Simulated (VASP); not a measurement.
# BiPd (P6_3/mmc) in VASP: a series of runs, part 3 of 3

VASP 6.6.1. Earlier steps stand in the parts before.

## 6. Electric field gradients, PBEsol

This run uses another cell than the first one, of 22.04 Å³/atom.

INCAR

```
SYSTEM = BiPd
ALGO = Normal
EDIFF = 1E-8
ENCUT = 520
GGA = PS
ISIF = 2
ISMEAR = -1
LASPH = .True.
LCHARG = .False.
LEFG = .True.
LREAL = .False.
LWAVE = .False.
NBANDS = 33
NELM = 80
PREC = Accurate
SIGMA = 0.03
```

KPOINTS

```
k-points
0
Gamma
  9 9 6
  0 0 0
```

POSCAR

```
BiPd
1.0
    4.2300011007      0.0000000000      0.0000000000
   -2.1150005504      3.6632884113      0.0000000000
    0.0000000000      0.0000000000      5.6900000000
Bi Pd
2 2
Direct
    0.3333333333      0.6666666667      0.2500000000
    0.6666666667      0.3333333333      0.7500000000
    0.0000000000      0.0000000000      0.0000000000
    0.0000000000      0.0000000000      0.5000000000
```

Potentials or basis: VASP PAW PBE potentials, release 64 (Bi_d, Pd).

Started as:

```bash
> cat potpaw_PBE.64/Bi_d/POTCAR potpaw_PBE.64/Pd/POTCAR > POTCAR
> mpirun -np 1 vasp_std > vasp.out
```

OUTCAR:

```text
SYSTEM = BiPd
   EDIFF = 1E-8
   ENCUT = 520
   GGA = PS
   ISIF = 2
   ISMEAR = -1
   LASPH = .True.
   LREAL = .False.
   NELM = 80
   PREC = Accurate

 ion  position               nearest neighbor table
   1  0.333  0.667  0.250-   3 2.83   4 2.83   3 2.83   4 2.83   3 2.83   4 2.83   2 3.75   2 3.75
                             2 3.75   2 3.75   2 3.75   2 3.75
   2  0.667  0.333  0.750-   3 2.83   4 2.83   3 2.83   4 2.83   3 2.83   4 2.83   1 3.75   1 3.75
                             1 3.75   1 3.75   1 3.75   1 3.75
   3  0.000  0.000  0.000-   1 2.83   2 2.83   2 2.83   1 2.83   2 2.83   1 2.83   4 2.85   4 2.85

   4  0.000  0.000  0.500-   1 2.83   2 2.83   2 2.83   1 2.83   2 2.83   1 2.83   3 2.85   3 2.85

  LATTYP: Found a hexagonal cell.
 ALAT       =     4.2300011007
[... 1099 lines left out ...]
   1     -35.638   -35.637    71.275     0.001     0.000    -0.000
   2     -35.638   -35.637    71.275     0.001    -0.000     0.000
   3      24.328    24.328   -48.656    -0.000    -0.000     0.000
   4      24.328    24.328   -48.656    -0.000     0.000    -0.000
---------------------------------------------------------------------

 Electric field gradients after diagonalization (V/A^2)
 (convention: |V_zz| > |V_xx| > |V_yy|)
----------------------------------------------------------------------
 ion       V_xx      V_yy      V_zz     asymmetry (V_yy - V_xx)/ V_zz
----------------------------------------------------------------------
   1     -35.638   -35.637    71.275       0.000
   2     -35.638   -35.637    71.275       0.000
   3      24.329    24.328   -48.656       0.000
   4      24.329    24.328   -48.656       0.000
----------------------------------------------------------------------

           NMR quadrupolar parameters

 Cq : quadrupolar parameter    Cq=e*Q*V_zz/h
 eta: asymmetry parameters     (V_yy - V_xx)/ V_zz
 Q  : nuclear electric quadrupole moment in mb (millibarn)
----------------------------------------------------------------------
 ion       Cq(MHz)       eta       Q (mb)
----------------------------------------------------------------------
   1       0.172       0.000       1.000
   2       0.172       0.000       1.000
   3      -0.118       0.000       1.000
   4      -0.118       0.000       1.000
----------------------------------------------------------------------
```

OSZICAR:

```text
N       E                     dE             d eps       ncg     rms          rms(c)
DAV:   1     0.529266886999E+03    0.52927E+03   -0.24921E+04  3168   0.182E+03
DAV:   2     0.276511132226E+02   -0.50162E+03   -0.48223E+03  3248   0.497E+02
DAV:   3    -0.203803038002E+02   -0.48031E+02   -0.46845E+02  3731   0.161E+02
DAV:   4    -0.220777486821E+02   -0.16974E+01   -0.16911E+01  3640   0.312E+01
DAV:   5    -0.221639849579E+02   -0.86236E-01   -0.86222E-01  4743   0.664E+00    0.748E+00
DAV:   6    -0.219035287536E+02    0.26046E+00   -0.66930E-01  3595   0.664E+00    0.373E+00
DAV:   7    -0.218340076238E+02    0.69521E-01   -0.16514E-01  4003   0.385E+00    0.208E+00
DAV:   8    -0.218109243153E+02    0.23083E-01   -0.92960E-02  3417   0.218E+00    0.330E-01
DAV:   9    -0.218099816078E+02    0.94271E-03   -0.73211E-03  3954   0.888E-01    0.693E-02
DAV:  10    -0.218099254856E+02    0.56122E-04   -0.31676E-04  4140   0.197E-01    0.303E-02
DAV:  11    -0.218099305174E+02   -0.50318E-05   -0.38262E-05  3827   0.383E-02    0.496E-03
DAV:  12    -0.218099304886E+02    0.28778E-07   -0.37059E-06  4390   0.145E-02    0.331E-03
DAV:  13    -0.218099302834E+02    0.20522E-06   -0.43355E-07  3540   0.577E-03    0.731E-04
DAV:  14    -0.218099301542E+02    0.12924E-06   -0.50215E-08  3586   0.236E-03    0.274E-04
DAV:  15    -0.218099301767E+02   -0.22512E-07   -0.35471E-09  1827   0.481E-04    0.866E-05
DAV:  16    -0.218099301654E+02    0.11263E-07   -0.74793E-10  1695   0.267E-04    0.306E-05
DAV:  17    -0.218099301662E+02   -0.80036E-09   -0.25236E-10  1664   0.151E-04
   1 F= -.21809930E+02 E0= -.21805291E+02  d E =-.927860E-02
```

Wall time 1.8 min (1 thread of Intel Xeon Platinum 8488C (Sapphire Rapids), shared host); peak memory 0.27 GiB.

Results:

```yaml
Free_energy: -21.8099 eV
Pressure: 0.2 GPa
Band_gap_on_the_k_mesh: zero (bands 25 and 26 overlap by 3.98 eV)
Largest_electric_field_gradient_by_atom: Bi +71.3; Pd -48.7 V/Å²
```

Stress tensor (GPa, compression positive):
```
 0.51  0.00  0.00
 0.00  0.51  0.00
 0.00  0.00 -0.38
```

Levels at points of the mesh, in eV from the Fermi level:
```
           k point  band 23  band 24  band 25  band 26  band 27  band 28
(0.00, 0.00, 0.00)     0.04     0.89     0.89     2.92     3.07     3.18
(0.00, 0.00, 0.50)    -0.85    -0.85     2.41     2.41     2.41     2.41
```

Electric field gradients, principal values (V/Å²):
```tsv
atom	least	middle	greatest (by size)
1 Bi	-35.637	-35.638	71.275
2 Bi	-35.637	-35.638	71.275
3 Pd	24.328	24.329	-48.656
4 Pd	24.328	24.329	-48.656
```

Caveat: without QUAD_EFG the Cq values of the log hold for a quadrupole moment of 1 mb, not for the nuclei; the PAW data sets were made with another functional, which shifts forces and pressure a little; spin-orbit coupling is left out, which moves the levels of the heavy elements.

## 7. Summary

| cell | gap on the mesh (eV) | pressure (GPa) |
| --- | --- | --- |
| a = 4.244, b = 4.244, c = 5.709 Å, angles 90.0, 90.0, 120.0°, 4 atoms | none | -0.8 |
| a = 4.286, b = 4.286, c = 5.765 Å, angles 90.0, 90.0, 120.0°, 4 atoms | none | -3.5 |
| a = 4.313, b = 4.313, c = 5.802 Å, angles 90.0, 90.0, 120.0°, 4 atoms | none | -5.1 |
| a = 4.230, b = 4.230, c = 5.690 Å, angles 90.0, 90.0, 120.0°, 4 atoms | none | 0.2 |

Alike in all rows: task electric field gradients; level PBEsol; potentials or basis VASP PAW PBE potentials, release 64 (Bi_d, Pd); no spin polarisation; k mesh 9 × 9 × 6; cutoff (eV) 520; smearing fermi-dirac 0.03 eV.

Caveats: the PAW data sets were made with another functional, which shifts forces and pressure a little; spin-orbit coupling is left out, which moves the levels of the heavy elements; the cell stands under tension (at least some runs).

Total energies depend on the potentials used, so only differences within one code and one set of settings carry meaning.
